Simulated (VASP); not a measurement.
Crystal: YIn.

```
In Y
1.0
     3.54244    0.00000    0.00000
     0.00000    3.54244    0.00000
     0.00000    0.00000    4.19496
In Y
1 1
Cartesian
  1.7712 1.7712 2.0975
  0.0000 0.0000 0.0000
```

The cell comes from a database or a generator and needn't be the stable form of this composition.

* Program: VASP 6.6.1
* Task: relaxation of cell and atoms
* Functional: LAK
* Potentials or basis: VASP PAW PBE potentials, release 64 (In_d, Y_sv)
* Cutoff: 600 eV
* k mesh: 8 × 8 × 6
* Occupations: methfessel-paxton, width 0.1 eV
* Spin: no spin polarisation

At the start: pressure 3.6 GPa; volume 26.32 Å³/atom.

Task: How do energy, volume and symmetry change on relaxing?

Result: Over 10 steps the energy falls by 18.8 meV/atom and the volume is 27.81 Å³/atom (+5.7 %); space group P4/mmm (No. 123, to 0.05 Å).

The path:
```csv
step,energy change (eV),largest force (eV/Å),pressure (GPa),volume (Å³)
1,0.0000,0.0000,3.59,52.64
2,-0.0303,0.0000,-1.57,57.26
3,-0.0364,0.0000,-0.24,55.89
4,-0.0363,0.0000,-0.05,55.70
5,-0.0363,0.0000,0.02,55.63
6,-0.0371,0.0000,0.02,55.63
7,-0.0375,0.0000,0.02,55.63
8,-0.0376,0.0000,0.04,55.62
9,-0.0377,0.0000,0.03,55.62
10,-0.0377,0.0000,0.03,55.62
```

Final structure:
```cif
data_structure
_symmetry_space_group_name_H-M 'P 1'
_symmetry_Int_Tables_number 1
_cell_length_a 3.6318
_cell_length_b 3.6318
_cell_length_c 4.2172
_cell_angle_alpha 90.000
_cell_angle_beta 90.000
_cell_angle_gamma 90.000
_cell_volume 55.62
loop_
_atom_site_label
_atom_site_type_symbol
_atom_site_fract_x
_atom_site_fract_y
_atom_site_fract_z
_atom_site_occupancy
In1 In 0.50000 0.50000 0.50000 1
Y1 Y 0.00000 0.00000 0.00000 1
```

Caveat: the PAW data sets were made with another functional, which shifts forces and pressure a little.

Timing: the LAK cell relaxation behind this (2 atoms in its input) took 19 min (wall time) on one MPI rank of Intel Xeon 6975P-C (Granite Rapids). Command: `mpirun -np 1 vasp_std > vasp.out`. The host was shared, so the time is rough.
